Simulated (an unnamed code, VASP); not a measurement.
# MgSiP2: VASP beside the unnamed code, part 2 of 2

Aim: how closely do two programs agree when they are given the same cell, functional and k mesh? The cell is taken from a series of runs on this material, whose earlier steps may have relaxed, scaled, displaced or heated it; both programs get it as it stands.

VASP 6.6.1 and the unnamed code.

So far: The starting structure; the unnamed code: single point, HSE06; VASP: single point, HSE06.

## (3) VASP: single point, HSE06 (continued)

Level of this step: HSE06; plane waves and PAW (Mg, Si, P) (VASP).

Numbers of over 12 decimals in the logs are rounded to 6 here.

Parts of OUTCAR (step 3):

```text
ion  position               nearest neighbor table
   1  0.500  0.500  0.000-   7 2.54   6 2.54   8 2.54   5 2.54
   2  0.250  0.750  0.500-   6 2.54   5 2.54   7 2.54   8 2.54
   3  0.000  0.000  0.000-   5 2.25   6 2.25   7 2.25   8 2.25
   4  0.750  0.250  0.500-   5 2.25   6 2.25   7 2.25   8 2.25
   5  0.375  0.333  0.458-   3 2.25   4 2.25   1 2.54   2 2.54
   6  0.667  0.125  0.042-   3 2.25   4 2.25   1 2.54   2 2.54
   7  0.875  0.917  0.542-   3 2.25   4 2.25   2 2.54   1 2.54
   8  0.083  0.625  0.958-   3 2.25   4 2.25   2 2.54   1 2.54

  LATTYP: Found a body centered tetragonal cell.
 ALAT       =     5.7210000000
 C/A-ratio  =     1.7645516518

 Subroutine GETGRP returns: Found  8 space group operations
 (whereof  4 operations were pure point group operations)

The static configuration has the point symmetry S_4 .
 The point group associated with its full space group is D_2d.

 Found     13 irreducible k-points:

   k-points           NKPTS =     13   k-points in BZ     NKDIM =     64   number of bands    NBANDS=     24

   dimension x,y,z NGX =    42 NGY =   42 NGZ =   42
   dimension x,y,z NGXF=    84 NGYF=   84 NGZF=   84

   ENCUT  =  400.0 eV  29.40 Ry    5.42 a.u.  10.55 10.55 10.55*2*pi/ulx,y,z

   NELECT =      32.0000    total number of electrons

 k-points in reciprocal lattice and weights: Automatic mesh
   0.00000000  0.00000000  0.00000000       0.016
   0.25000000  0.00000000  0.00000000       0.125
   0.50000000  0.00000000  0.00000000       0.062
   0.25000000  0.25000000  0.00000000       0.125
   0.50000000  0.25000000  0.00000000       0.250
  -0.25000000  0.25000000  0.00000000       0.062
   0.50000000  0.50000000  0.00000000       0.031
   0.25000000  0.25000000  0.25000000       0.031
  -0.25000000  0.25000000  0.25000000       0.062
   0.50000000  0.50000000  0.25000000       0.062
  -0.25000000  0.50000000  0.25000000       0.125
  -0.25000000 -0.25000000  0.25000000       0.031
   0.50000000  0.50000000  0.50000000       0.016

  exchange ACFDT corr.  =         0.00000000  see jH, gK, PRB 81, 115126

 average (electrostatic) potential at core
       1 -32.3981       2 -32.3981       3 -81.8072       4 -81.8072       5 -79.8847
       6 -79.8847       7 -79.8847       8 -79.8847

 E-fermi :   3.6406

 k-point     1 :       0.0000    0.0000    0.0000
  band No.  band energies     occupation
    ...
     12       1.6133      2.00000
     13       1.6133      2.00000
     14       3.2071      2.00000
     15       3.2071      2.00000
     16       3.5509      2.00000
     17       5.4864      0.00000
     18       6.6755      0.00000
     19       7.4375      0.00000
     20       8.3276      0.00000
     21       8.3276      0.00000
    ...

 k-point     2 :       0.2500    0.0000    0.0000
  band No.  band energies     occupation
    ...
     12       1.4445      2.00000
     13       1.6640      2.00000
     14       2.2693      2.00000
     15       2.9284      2.00000
     16       3.2506      2.00000
     17       6.5046      0.00000
     18       7.2434      0.00000
     19       7.7472      0.00000
     20       7.9941      0.00000
     21       8.2203      0.00000
    ...

 k-point     3 :       0.5000    0.0000    0.0000
  band No.  band energies     occupation
    ...
     12       0.7423      2.00000
     13       2.0691      2.00000
     14       2.2785      2.00000
     15       2.8258      2.00000
     16       2.9517      2.00000
     17       7.1176      0.00000
     18       7.7292      0.00000
     19       7.7952      0.00000
     20       8.4917      0.00000
     21       8.7623      0.00000
    ...

  Total        0.0941958      0.0941958      0.3916429      0.0000000      0.0000000      0.0000000
  in kB        0.9135277      0.9135277      3.7982249      0.0000000      0.0000000      0.0000000
  external PRESSURE =       1.8750934 kB  Pullay stress =       0.0000000 kB

  energy-cutoff  :      400.00
  volume of cell :      165.20
      direct lattice vectors                 reciprocal lattice vectors
    -2.860500000  2.860500000  5.047500000     0.000000000  0.174794616  0.099058940
     2.860500000 -2.860500000  5.047500000     0.174794616  0.000000000  0.099058940
     2.860500000  2.860500000 -5.047500000     0.174794616  0.174794616  0.000000000

 POSITION                                       TOTAL-FORCE (eV/Angst)
 -----------------------------------------------------------------------------------
      0.00000      0.00000      5.04750        -0.000000      0.000000      0.000000
      2.86050      0.00000      2.52375         0.000000      0.000000     -0.000000
      0.00000      0.00000      0.00000        -0.000000      0.000000     -0.000000
      0.00000      2.86050      2.52375        -0.000000      0.000000     -0.000000
      1.18736      1.43025      1.26188        -0.054202      0.000000     -0.000000
     -1.43025      1.67314      3.78563        -0.000000      0.054202     -0.000000
      1.67314      1.43025      6.30938         0.054202      0.000000     -0.000000
      4.29075      1.18736     -1.26188         0.000000     -0.054202     -0.000000
 -----------------------------------------------------------------------------------
    total drift:                               -0.000007     -0.000007     -0.000003

  FREE ENERGIE OF THE ION-ELECTRON SYSTEM (eV)
  ---------------------------------------------------
  free  energy   TOTEN  =       -45.3347848773 eV

  energy  without entropy=      -45.3347848773  energy(sigma->0) =      -45.33478488

 total charge
# of ion       s       p       d       tot
------------------------------------------
    1        0.179   0.155   0.031   0.365
    2        0.179   0.155   0.031   0.365
    3        0.737   0.888   0.000   1.625
    4        0.737   0.888   0.000   1.625
    5        1.017   1.580   0.000   2.597
    6        1.017   1.580   0.000   2.597
    7        1.017   1.580   0.000   2.597
    8        1.017   1.580   0.000   2.597
--------------------------------------------------
tot          5.899   8.407   0.062  14.368

[... 3 further parts left out ...]
```

The run ends at a pressure of 0.19 GPa, with forces up to 0.054 eV/Å.

## (4) Comparison

Known differences besides the potentials themselves: exact exchange at q = 0 is treated differently, which shows on coarse meshes; VASP keeps PBE cores, the unnamed code makes them for the functional; the data sets hold 48 valence electrons in the unnamed code (on its default PAW (the set named soft_2) files) and 32 in VASP; the cutoff is 420 eV in the unnamed code and 400 eV in VASP; VASP takes a coarser grid for exact exchange (PRECFOCK = Fast). Total energies have different zeros and are not compared.

Compared:

```
              quantity  unnamed  VASP  difference
gap on the k mesh (eV)   1.935  1.935       0.000
```

A gap on the mesh is an upper bound, since the band edges may lie between its points.

## (5) Outcome

```
difference in gap on the k mesh (single point, HSE06) : -1.3e-4 eV
```

In words: The difference in gap on the k mesh is -1.3e-4 eV (single point, HSE06), within the 0.08 eV picked in this series as the mark of a large difference. The data sets hold unlike numbers of valence electrons (48 in the unnamed code and 32 in VASP), so part of the differences may come from the potentials. Such differences can come from data sets, numerical settings and the points named under the comparisons, not from the functional's error against experiment.

What the underlying runs cost (HSE06, MgSiP2, 8 atoms, k-mesh 4×4×4), on shared hosts:

| program | run | cutoff | hardware | wall time |
| --- | --- | --- | --- | --- |
| VASP | SCF | 400 eV | 8 MPI ranks of AMD EPYC 7R43 (Zen 3) | not given |
| unnamed code | SCF and bands | 420 eV | 4 threads of Arm Neoverse V1 | 1.7 min |

[Lines on the potential files, build, host, timing and source positions are cut from VASP's logs without a mark.]

[Logs are printed without paths, hosts, clocks, repeated set-up lines and the standing remarks that a program may print on its own settings, such as how far it seeks lower states.]

[Hosts, paths, dates, database ids (printed as entryN), source tags and the programs' standing remarks are cut or masked in the printed files.]

[VASP runs that did not converge can be left out without a line of their own.]
